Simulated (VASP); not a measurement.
# KCaCl3 (P4mm) in VASP: notebook

The runs below take KCaCl3 through single point, with PBEsol.

All numbers are computed with VASP 6.6.1; they aren't measurements. Logs are shortened: lines on timing, memory, paths and dates and some standing lists are left out, and cuts for length are marked.

**1. The cell of the first run**

It takes space group P4mm (No. 99, tetragonal). The conventional cell has a = 5.306 Å, b = 5.306 Å, c = 5.306 Å, α = 90.00°, β = 90.00°, γ = 90.00°. K (site symmetry 4mm) has 12 Cl at 3.75 to 3.76 Å and 8 Ca at 4.59 Å within 4.9 Å. Ca (site symmetry 4mm) has 6 Cl at 2.48 to 2.83 Å within 3.3 Å. Cl (site symmetry 4mm) has 2 Ca at 2.48 to 2.83 Å within 3.3 Å. Within 3.9 Å of Cl (site symmetry 2mm) lie 2 Ca at 2.65 Å and 8 Cl at 3.63 to 3.88 Å and 4 K at 3.75 Å.

**2. Single point, PBEsol (atom 3 (Cl) moved +0.175 Å along Cartesian [1 0 0])**

Contents of INCAR:

```
  PREC = Accurate
  ENCUT = 520
  EDIFF = 1E-6
  ISMEAR = 0
  SIGMA = 0.05
  LREAL = False
  LASPH = True
  NELM = 80
  ALGO = Normal
  ISIF = 2
  LWAVE = False
  LCHARG = False
  GGA = PS
  NBANDS = 28
```

Contents of KPOINTS:

```
regular mesh
0
Gamma
  4 4 4
```

Contents of POSCAR:

```
KCaCl3
1.0
    5.3057653136      0.0000000000      0.0000000000
    0.0000000000      5.3057653136      0.0000000000
    0.0000000000      0.0000000000      5.3057653136
K Ca Cl
1 1 3
Direct
    0.0000000000      0.0000000000      0.0000000000
    0.5000000000      0.5000000000      0.5000000000
    0.0329829892      0.5000000000      0.5000000000
    0.5000000000      0.0000000000      0.5000000000
    0.5000000000      0.5000000000      0.0000000000
```

Potentials or basis: VASP PAW PBE potentials, release 64 (K_sv, Ca_sv, Cl).

Run with:

```
$ cat potpaw_PBE.64/K_sv/POTCAR potpaw_PBE.64/Ca_sv/POTCAR potpaw_PBE.64/Cl/POTCAR > POTCAR
$ mpirun -np 1 vasp_std > vasp.out
```

OUTCAR:

```text
PREC = Accurate
   ENCUT = 520
   EDIFF = 1E-6
   ISMEAR = 0
   LREAL = False
   LASPH = True
   NELM = 80
   ISIF = 2
   GGA = PS

 ion  position               nearest neighbor table
   1  0.000  0.000  0.000-
   2  0.500  0.500  0.500-   3 2.48   4 2.65   5 2.65   5 2.65   4 2.65   3 2.83
   3  0.033  0.500  0.500-   2 2.48   2 2.83
   4  0.500  0.000  0.500-   2 2.65   2 2.65
   5  0.500  0.500  0.000-   2 2.65   2 2.65

  LATTYP: Found a simple cubic cell.
 ALAT       =     5.3057653136

  Lattice vectors:

 A1 = (   5.3057653136,   0.0000000000,   0.0000000000)
 A2 = (   0.0000000000,   5.3057653136,   0.0000000000)
 A3 = (   0.0000000000,   0.0000000000,   5.3057653136)

Analysis of symmetry for initial positions (statically):
=====================================================================
 Subroutine PRICEL returns:
 Original cell was already a primitive cell.

 Routine SETGRP: Setting up the symmetry group for a
 simple cubic supercell.

 Subroutine GETGRP returns: Found  8 space group operations
 (whereof  8 operations were pure point group operations)
 out of a pool of 48 trial point group operations.

The static configuration has the point symmetry C_4v.

Analysis of symmetry for dynamics (positions and initial velocities):
=====================================================================
 Subroutine PRICEL returns:
 Original cell was already a primitive cell.

 Routine SETGRP: Setting up the symmetry group for a
 simple cubic supercell.

 Subroutine GETGRP returns: Found  8 space group operations
 (whereof  8 operations were pure point group operations)
 out of a pool of 48 trial point group operations.

The dynamic configuration has the point symmetry C_4v.

 Subroutine INISYM returns: Found  8 space group operations
 (whereof  8 operations are pure point group operations),
 and found     1 'primitive' translations

----------------------------------------------------------------------------------------

                                     Primitive cell

  volume of cell :     149.3634

  direct lattice vectors                    reciprocal lattice vectors
     5.305765314  0.000000000  0.000000000     0.188474224  0.000000000  0.000000000
     0.000000000  5.305765314  0.000000000     0.000000000  0.188474224  0.000000000
     0.000000000  0.000000000  5.305765314     0.000000000  0.000000000  0.188474224

  length of vectors
     5.305765314  5.305765314  5.305765314     0.188474224  0.188474224  0.188474224

  position of ions in fractional coordinates (direct lattice)
     0.000000000  0.000000000  0.000000000
     0.500000000  0.500000000  0.500000000
     0.032982989  0.500000000  0.500000000
     0.500000000  0.000000000  0.500000000
     0.500000000  0.500000000  0.000000000

  ion indices of the primitive-cell ions
   primitive index   ion index
                 1           1
                 2           2
                 3           3
                 4           4
                 5           5

----------------------------------------------------------------------------------------

 KPOINTS: regular mesh

Automatic generation of k-mesh.
 Grid dimensions read from file:
 generate k-points for:    4    4    4

 Generating k-lattice:

  Cartesian coordinates                     Fractional coordinates (reciprocal lattice)
     0.047118556  0.000000000  0.000000000     0.250000000  0.000000000  0.000000000
     0.000000000  0.047118556  0.000000000     0.000000000  0.250000000  0.000000000
     0.000000000  0.000000000  0.047118556     0.000000000  0.000000000  0.250000000

  Length of vectors
     0.047118556  0.047118556  0.047118556

  Shift w.r.t. Gamma in fractional coordinates (k-lattice)
     0.000000000  0.000000000  0.000000000

 Subroutine IBZKPT returns following result:
 ===========================================

 Found     18 irreducible k-points:

 Following reciprocal coordinates:
            Coordinates               Weight
  0.000000  0.000000  0.000000      1.000000
  0.250000  0.000000  0.000000      2.000000
  0.000000  0.250000  0.000000      4.000000
  0.500000  0.000000  0.000000      1.000000
  0.000000  0.500000  0.000000      2.000000
  0.250000  0.250000  0.000000      8.000000
[... 10 lines left out ...]
  0.250000  0.500000  0.500000      2.000000
  0.500000  0.500000  0.500000      1.000000
   k-points           NKPTS =     18   k-points in BZ     NKDIM =     18   number of bands    NBANDS=     28
   number of dos      NEDOS =    301   number of ions     NIONS =      5
   total plane-waves  NPLWV =  64000
   dimension x,y,z NGX =    40 NGY =   40 NGZ =   40
   dimension x,y,z NGXF=    80 NGYF=   80 NGZF=   80
   ions per type =               1   1   3
   NGX,Y,Z   is equivalent  to a cutoff of  12.53, 12.53, 12.53 a.u.
   NGXF,Y,Z  is equivalent  to a cutoff of  25.07, 25.07, 25.07 a.u.
 SYSTEM =  unknown system
   PREC   = accura    normal or accurate (medium, high low for compatibility)
   ISTART =      0    job   : 0-new  1-cont  2-samecut
   ICHARG =      2    charge: 1-file 2-atom 10-const
   ISPIN  =      1    spin polarized calculation?
   LNONCOLLINEAR =      F non collinear calculations
   LSORBIT =      F    spin-orbit coupling
   LASPH  =      T    aspherical Exc in radial PAW
   ENCUT  =  520.0 eV  38.22 Ry    6.18 a.u.   9.87  9.87  9.87*2*pi/ulx,y,z
   NELM   =     80;   NELMIN=  2; NELMDL= -5     # of ELM steps
   EDIFF  = 0.1E-05   stopping-criterion for ELM
   LREAL  =      F    real-space projection
   EDIFFG = 0.1E-04   stopping-criterion for IOM
   NSW    =      0    number of steps for IOM
   IBRION =     -1    ionic relax: 0-MD 1-quasi-New 2-CG
   NFREE  =      0    steps in history (QN), initial steepest desc. (CG)
   ISIF   =      2    stress and relaxation
   ISYM   =      2    0-nonsym 1-usesym 2-fastsym
   POTIM  = 0.5000    time-step for ionic-motion
   TEBEG  =    0.0;   TEEND  =   0.0 temperature during run
   PSTRESS=    0.0 pullay stress
   NELECT =      40.0000    total number of electrons
   NUPDOWN=      -1.0000    fix difference up-down
   EMIN   =  10.00;   EMAX   =-10.00  energy-range for DOS
   EFERMI =   0.00;   METHOD = LEGACY
   ISMEAR =     0;   SIGMA  =   0.05  broadening in eV -4-tet -1-fermi 0-gaus
   EFERMI_NEDOS =   21; number of points for ismear=-14 and -15
   IALGO  =     38    algorithm
   IMIX   =      4    mixing-type and parameters
     AMIX     =   0.40;   BMIX     =  1.00
     AMIX_MAG =   1.60;   BMIX_MAG =  1.00
  volume/ion in A,a.u.               =      29.87       201.59
  Fermi-wavevector in a.u.,A,eV,Ry     =   1.055229  1.994094 15.150205  1.113509
  Thomas-Fermi vector in A             =   2.190419
   LORBIT       =      0    0 simple, 1 ext, 2 COOP (PROOUT), +10 PAW based schemes
   GGA     = PS    functional components
   LHFCALC =     F    Hartree Fock is set to
   AEXX    =    0.0000 exact exchange contribution
   IVDW    =     0    specifies the selected vdW correction
   LEPSILON=     F    determine dielectric tensor
   LRPA    =     F    only Hartree local field effects (RPA)
 non-spin polarized calculation
 Gauss-broadening in eV      SIGMA  =   0.05
  energy-cutoff  :      520.00
  volume of cell :      149.36
 maximum number of plane-waves:      4068
 NGX is ok and might be reduce to    40
   NGX = 19   NGY = 19   NGZ = 19

 number of electron      39.9999982 magnetization

 Free energy of the ion-electron system (eV)
  ---------------------------------------------------
  ext. energy  EPLUGINS =         0.00000000
  ---------------------------------------------------
  free energy    TOTEN  =       -20.12077082 eV

  energy without entropy =      -20.12077082  energy(sigma->0) =      -20.12077082

 E-fermi :  -0.6612     XC(G=0):  -7.9152

 val. band max:       -0.9220486557   @ k =   0.5000   0.5000   0.5000
 cond. band min:       3.8063575887   @ k =   0.0000   0.0000   0.0000
 fundamental gap:      4.7284062444
 Fermi energy:        -0.6611743140

 k-point     1 :       0.0000    0.0000    0.0000
  band No.  band energies     occupation
      1     -38.5752      2.00000
      2     -29.0647      2.00000
      3     -19.7925      2.00000
      4     -19.7482      2.00000
      5     -19.7482      2.00000
      6     -13.8768      2.00000
[... 20 lines left out ...]
     27       6.2811      0.00000
     28       6.2943      0.00000

 k-point     2 :       0.2500    0.0000    0.0000
  band No.  band energies     occupation
      1     -38.5751      2.00000
      2     -29.0646      2.00000
      3     -19.8186      2.00000
      4     -19.7479      2.00000
      5     -19.7479      2.00000
      6     -13.8163      2.00000
[... 20 lines left out ...]
     27       6.5857      0.00000
     28       6.6622      0.00000

 k-point     3 :       0.0000    0.2500    0.0000
  band No.  band energies     occupation
      1     -38.5751      2.00000
      2     -29.0646      2.00000
      3     -19.7922      2.00000
      4     -19.7747      2.00000
      5     -19.7479      2.00000
      6     -13.8172      2.00000
[... 20 lines left out ...]
     27       6.5920      0.00000
     28       6.6702      0.00000

 k-point     4 :       0.5000    0.0000    0.0000
  band No.  band energies     occupation
      1     -38.5749      2.00000
      2     -29.0645      2.00000
      3     -19.8443      2.00000
      4     -19.7477      2.00000
      5     -19.7477      2.00000
      6     -13.7719      2.00000
[... 392 lines left out ...]
     27       7.0884      0.00000
     28       7.7056      0.00000

 k-point    17 :       0.2500    0.5000    0.5000
  band No.  band energies     occupation
      1     -38.5744      2.00000
      2     -29.0642      2.00000
      3     -19.8173      2.00000
      4     -19.7998      2.00000
      5     -19.7998      2.00000
      6     -13.5058      2.00000
[... 20 lines left out ...]
     27       7.1133      0.00000
     28       7.7291      0.00000

 k-point    18 :       0.5000    0.5000    0.5000
  band No.  band energies     occupation
      1     -38.5743      2.00000
      2     -29.0641      2.00000
      3     -19.8429      2.00000
      4     -19.7994      2.00000
      5     -19.7994      2.00000
      6     -13.3976      2.00000
[... 20 lines left out ...]
     27       6.8290      0.00000
     28       8.9411      0.00000

------------------------ aborting loop because EDIFF is reached ----------------------------------------

  FORCE on cell =-STRESS in cart. coord.  units (eV):
  Direction    XX          YY          ZZ          XY          YZ          ZX
  --------------------------------------------------------------------------------------
  -------------------------------------------------------------------------------------
  Total        1.1111453      0.1313556      0.1313556      0.0000000     -0.0000000     -0.0000000
  in kB       11.9189313      1.4090133      1.4090133      0.0000000     -0.0000000     -0.0000000
  external PRESSURE =       4.9123193 kB  Pullay stress =       0.0000000 kB

 VOLUME and BASIS-vectors are now :
 -----------------------------------------------------------------------------
  energy-cutoff  :      520.00
  volume of cell :      149.36
      direct lattice vectors                 reciprocal lattice vectors
     5.305765314  0.000000000  0.000000000     0.188474224  0.000000000  0.000000000
     0.000000000  5.305765314  0.000000000     0.000000000  0.188474224  0.000000000
     0.000000000  0.000000000  5.305765314     0.000000000  0.000000000  0.188474224

 POSITION                                       TOTAL-FORCE (eV/Angst)
 -----------------------------------------------------------------------------------
      0.00000      0.00000      0.00000         0.027238      0.000000     -0.000000
      2.65288      2.65288      2.65288         1.009054      0.000000     -0.000000
      0.17500      2.65288      2.65288        -1.293444     -0.000000      0.000000
      2.65288      0.00000      2.65288         0.128576      0.000000     -0.000000
      2.65288      2.65288      0.00000         0.128576      0.000000     -0.000000
 -----------------------------------------------------------------------------------
    total drift:                               -0.000235      0.000000     -0.000001

  FREE ENERGIE OF THE ION-ELECTRON SYSTEM (eV)
  ---------------------------------------------------
  free  energy   TOTEN  =       -20.1207708239 eV

  energy  without entropy=      -20.1207708239  energy(sigma->0) =      -20.12077082
```

Wall time 75 s (1 thread of Intel Xeon Platinum 8259CL at 2.50GHz (Skylake/Cascade Lake), shared host); peak memory 0.27 GiB.

Results:

| Item | Value |
| --- | --- |
| Free energy | -20.1208 eV |
| Pressure | 0.5 GPa |
| Largest force | 1.293 eV/Å |
| Band gap on the k mesh | 4.73 eV (least direct gap 5.01 eV) |

Forces on the atoms (eV/Å):
```
K    0.027  0.000  0.000
Ca   1.009  0.000  0.000
Cl  -1.293  0.000  0.000
Cl   0.129  0.000  0.000
Cl   0.129  0.000  0.000
```

Stress tensor (GPa, compression positive):
```
1.19 0.00 0.00
0.00 0.14 0.00
0.00 0.00 0.14
```

Levels at points of the mesh, in eV from the valence-band top:
| k point | band 16 | band 17 | band 18 | band 19 | band 20 | band 21 | band 22 | band 23 | band 24 | band 25 |
| --- | --- | --- | --- | --- | --- | --- | --- | --- | --- | --- |
| (0.00, 0.00, 0.00) | -0.59 | -0.57 | -0.31 | -0.29 | -0.29 | 4.73 | 5.58 | 5.59 | 5.59 | 6.98 |
| (0.50, 0.00, 0.00) | -0.95 | -0.95 | -0.72 | -0.39 | -0.39 | 5.76 | 6.61 | 6.66 | 6.81 | 6.81 |
| (0.00, 0.50, 0.00) | -0.95 | -0.93 | -0.67 | -0.41 | -0.41 | 5.77 | 6.48 | 6.65 | 6.79 | 6.91 |
| (0.50, 0.50, 0.00) | -0.95 | -0.93 | -0.90 | -0.90 | -0.02 | 6.86 | 6.88 | 7.28 | 7.34 | 7.80 |
| (0.00, 0.50, 0.50) | -1.12 | -1.12 | -0.76 | -0.76 | -0.01 | 6.82 | 6.82 | 7.19 | 7.35 | 7.88 |
| (0.50, 0.50, 0.50) | -1.48 | -1.46 | -0.01 | -0.01 | 0.00 | 6.30 | 7.31 | 7.35 | 7.35 | 7.75 |

Caveat: the cell differs from its parent crystal (atom 3 (Cl) moved +0.175 Å along Cartesian [1 0 0]); the PAW data sets were made with another functional, which shifts forces and pressure a little. A k mesh can miss the band edges.

(Part 1 of 2 ends here.)
